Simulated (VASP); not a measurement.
Input of a VASP 6.6.1 run:

Contents of INCAR:

```
PREC = Accurate
ENCUT = 520
EDIFF = 1E-6
ISMEAR = 0
SIGMA = 0.05
LREAL = F
LASPH = T
NELM = 100
ALGO = Normal
ISIF = 2
LWAVE = F
LCHARG = F
LDIPOL = T
IDIPOL = 3
DIPOL = 0.5 0.5 0.500
GGA = PE
IVDW = 4
IBRION = 2
NSW = 60
EDIFFG = -0.005
```

Contents of KPOINTS:

```
Automatic mesh
0
Gamma
  6 6 1
```

The input POSCAR:

```
Li3Mg
1.0
    4.3034419567      0.0000000000      0.0000000000
    0.0000000000      4.3034419567      0.0000000000
    0.0000000000      0.0000000000     25.7586048918
Li Mg
9 3
Selective dynamics
Direct
    0.5000000000      0.0000000000      0.2911648372  F F F
    0.0000000000      0.5000000000      0.2911648372  F F F
    0.5000000000      0.5000000000      0.3746989023  F F F
    0.5000000000      0.0000000000      0.4582329674  F F F
    0.0000000000      0.5000000000      0.4582329674  F F F
    0.5000000000      0.5000000000      0.5417670326  T T T
    0.5000000000      0.0000000000      0.6253010977  T T T
    0.0000000000      0.5000000000      0.6253010977  T T T
    0.5000000000      0.5000000000      0.7088351628  T T T
    0.0000000000      0.0000000000      0.3746989023  F F F
    0.0000000000      0.0000000000      0.5417670326  T T T
    0.0000000000      0.0000000000      0.7088351628  T T T
```

Potentials or basis: VASP PAW PBE potentials, release 64 (Li_sv, Mg).

Run with:

```console
$ cat potpaw_PBE.64/Li_sv/POTCAR potpaw_PBE.64/Mg/POTCAR > POTCAR
$ mpirun -np 1 vasp_std > vasp.out
```

Task: Estimate the Hirshfeld charges.

Result: Li +0.01, -0.05, -0.03, -0.04, -0.00; Mg +0.06, +0.09, +0.05 e.

Task: What does it give for the energy gained by relaxing?

Result: 1.9 meV/atom.

Final structure:
```cif
data_structure
_symmetry_space_group_name_H-M 'P 1'
_symmetry_Int_Tables_number 1
_cell_length_a 4.3034
_cell_length_b 4.3034
_cell_length_c 25.7586
_cell_angle_alpha 90.000
_cell_angle_beta 90.000
_cell_angle_gamma 90.000
_cell_volume 477.04
loop_
_atom_site_label
_atom_site_type_symbol
_atom_site_fract_x
_atom_site_fract_y
_atom_site_fract_z
_atom_site_occupancy
Li1 Li 0.50000 0.00000 0.29116 1
Li2 Li 0.00000 0.50000 0.29116 1
Li3 Li 0.50000 0.50000 0.37470 1
Li4 Li 0.50000 0.00000 0.45823 1
Li5 Li 0.00000 0.50000 0.45823 1
Li6 Li 0.50000 0.50000 0.54372 1
Li7 Li 0.50000 0.00000 0.62872 1
Li8 Li 0.00000 0.50000 0.62872 1
Li9 Li 0.50000 0.50000 0.71543 1
Mg1 Mg 0.00000 0.00000 0.37470 1
Mg2 Mg 0.00000 0.00000 0.54311 1
Mg3 Mg 0.00000 0.00000 0.70808 1
```

Cost: the VASP run behind this (12 atoms in its input) needed 19 min (wall time) on one MPI rank of Intel Xeon 6975P-C (Granite Rapids). The host was shared with other jobs.
